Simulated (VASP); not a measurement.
# BAs, self-consistent run: which settings are enough?

BAs, F-43m (no. 216), 2 atoms in the cell. PBE, spin-orbit coupling; PAW potentials As, B (PBE set). VASP 6.6.1.

Wanted: levels at the zone centre within 0.01 eV.

What the run is for: levels; Accuracy asked: standard.

Levels at the zone centre: counted from the valence top at that point.

POSCAR:
```
BAs
1.0
    0.0000000000      2.3885000000      2.3885000000
    2.3885000000      0.0000000000      2.3885000000
    2.3885000000      2.3885000000      0.0000000000
As B
1 1
Direct
    0.7500000000      0.7500000000      0.7500000000
    0.0000000000      0.0000000000      0.0000000000
```

The series start from Plane-wave cutoff (eV): 420; k-point mesh: 8 × 8 × 8; Precision mode (PREC): Accurate; Electronic threshold (eV): 1e-6; Bands in all (NBANDS): 28; Aspherical gradient terms in the spheres (LASPH): yes; Electronic algorithm: ALGO=Normal; Delay and inner steps: defaults; Support grid and gradient cutoff: ADDGRID=False GGA_COMPAT=False. Each series keeps the choices made before it, and each single choice may use up half of a tolerance.

## Plane-wave cutoff (eV)

| Plane-wave cutoff (eV) | Levels at the zone centre, largest deviation (eV) | SCF iterations | Time (s) |
|---|---|---|---|
| 320 | 0.000 | 12 | 27 |
| 370 | 0.000 | 12 | 33 |
| 420 | 0.000 | 12 | 34 |
| 480 | 0.000 | 12 | 33 |
| 580 (reference) | 0.000 | 12 | 65 |

Chosen: 320, the loosest value from which every tighter one stays within half of the tolerance.

## k-point mesh

| k-point mesh | Levels at the zone centre, largest deviation (eV) | SCF iterations | Time (s) |
|---|---|---|---|
| 3 × 3 × 3 | 0.043 | 12 | 6.9 |
| 4 × 4 × 4 | 0.016 | 12 | 9.4 |
| 5 × 5 × 5 | 0.006 | 12 | 11 |
| 6 × 6 × 6 | 0.003 | 12 | 15 |
| 8 × 8 × 8 | 0.000 | 12 | 27 |
| 10 × 10 × 10 | 0.000 | 12 | 42 |
| 12 × 12 × 12 (reference) | 0.000 | 12 | 71 |

Chosen: 6 × 6 × 6.

## Precision mode (PREC)

| Precision mode (PREC) | Levels at the zone centre, largest deviation (eV) | SCF iterations | Time (s) |
|---|---|---|---|
| Low | 0.000 | 12 | 7.8 |
| Normal | 0.000 | 12 | 8.1 |
| Accurate (reference) | 0.000 | 12 | 15 |

Chosen: Low.

## Electronic threshold (eV)

| Electronic threshold (eV) | Levels at the zone centre, largest deviation (eV) | SCF iterations | Time (s) |
|---|---|---|---|
| 0.001 | 0.001 | 9 | 5.6 |
| 0.0001 | 0.000 | 11 | 6.8 |
| 1e-5 | 0.000 | 12 | 7.6 |
| 1e-6 | 0.000 | 12 | 7.8 |
| 1e-7 | 0.000 | 14 | 8.8 |
| 1e-8 (reference) | 0.000 | 16 | 10 |

Chosen: 0.001.

## Bands in all (NBANDS)

| Bands in all (NBANDS) | Levels at the zone centre, largest deviation (eV) | SCF iterations | Time (s) |
|---|---|---|---|
| 10 | 0.018 | 9 | 3.9 |
| 12 | 0.003 | 9 | 4.2 |
| 16 | 0.002 | 9 | 4.7 |
| 20 | 0.001 | 9 | 5.2 |
| 28 | 0.000 | 9 | 5.6 |
| 48 (reference) | 0.000 | 9 | 9.3 |

Chosen: 12.

## Aspherical gradient terms in the spheres (LASPH)

| Aspherical gradient terms in the spheres (LASPH) | Levels at the zone centre, largest deviation (eV) | SCF iterations | Time (s) |
|---|---|---|---|
| yes | 0.000 | 9 | 4.2 |
| no | 0.006 | 9 | 2.7 |

Chosen: yes; no other choice that stays within half of the tolerance saves 30 % of the time.

## Electronic algorithm

| Electronic algorithm | Levels at the zone centre, largest deviation (eV) | SCF iterations | Time (s) |
|---|---|---|---|
| ALGO=Normal | 0.000 | 9 | 4.2 |
| ALGO=Fast | 0.011 | 11 | 5.0 |
| ALGO=VeryFast | 0.140 | 16 | 5.5 |
| ALGO=All ISEARCH=1 | 0.003 | 10 | 5.6 |
| ALGO=All ISEARCH=0 | 0.003 | 10 | 5.7 |
| ALGO=Damped TIME=0.4 | 0.169 | 15 | 6.3 |
| ALGO=Damped TIME=0.1 | 0.147 | 21 | 8.6 |

Chosen: ALGO=Normal.

All of these runs have EDIFF = 0.001, as chosen above.

## Delay and inner steps

| Delay and inner steps | Levels at the zone centre, largest deviation (eV) | SCF iterations | Time (s) |
|---|---|---|---|
| defaults | 0.000 | 9 | 4.2 |
| NELMDL=-2 | 0.005 | 7 | 3.9 |
| NELMDL=-8 | 0.000 | 12 | 4.5 |
| NELMDL=-12 | 0.000 | 16 | 4.9 |
| NRMM=2 | 0.111 | 9 | 3.9 |
| NRMM=6 | 0.000 | 9 | 4.0 |
| WEIMIN=0.001 | 0.000 | 9 | 4.0 |

Chosen: defaults.

## Support grid and gradient cutoff

| Support grid and gradient cutoff | Levels at the zone centre, largest deviation (eV) | SCF iterations | Time (s) |
|---|---|---|---|
| ADDGRID=False GGA_COMPAT=False | 0.000 | 9 | 4.2 |
| ADDGRID=True GGA_COMPAT=False | 0.000 | 9 | 4.5 |
| ADDGRID=False GGA_COMPAT=True | 0.000 | 9 | 3.9 |

Chosen: ADDGRID=False GGA_COMPAT=False.

## All choices together

| Input | Levels at the zone centre, largest deviation (eV) | Time (s) |
|---|---|---|
| the program's defaults (naive) | 0.013 | 3.0 |
| chosen settings | 0.001 | 4.2 |
| reference settings throughout | 0.000 | 355 |

The tolerance is met.

Values of the reference run: Levels at the zone centre: 0, 0, 0, 0, 3.073, 3.073 eV from the valence top at Gamma.

## The input

INCAR:
```
SYSTEM = BAs
  ADDGRID = .False.
  ALGO = Normal
  EDIFF = 0.001
  EFERMI = MIDGAP
  ENCUT = 320
  GGA = PE
  GGA_COMPAT = .False.
  ISIF = 2
  ISMEAR = 0
  LASPH = .True.
  LCHARG = .False.
  LORBIT = 11
  LREAL = .False.
  LSORBIT = .True.
  LWAVE = .False.
  MAGMOM = 0 0 0 0 0 0
  NBANDS = 12
  NELM = 200
  PREC = Low
  SIGMA = 0.03
```

KPOINTS:
```
Automatic mesh
0
Gamma
  6 6 6
  0 0 0
```

Commands:
```
cat potpaw_PBE.64/As/POTCAR potpaw_PBE.64/B/POTCAR > POTCAR
mpirun -np 1 vasp_ncl > vasp.out
```

The chosen input took VASP 6.6.1 4.2 s on 1 core (Intel Xeon Platinum 8259CL @ 2.50GHz (Skylake/Cascade Lake)), a shared host.

## An input that fails: mixing far too strong

VASP's message: ERROR FEXCF: supplied exchange-correlation table is too small, maximal index : 5895.

Changes against the starting input:
```
- NELM = 200
+ NELM = 57
+ IMIX = 1
+ AMIX = 2.5
+ BMIX = 0.0001
```
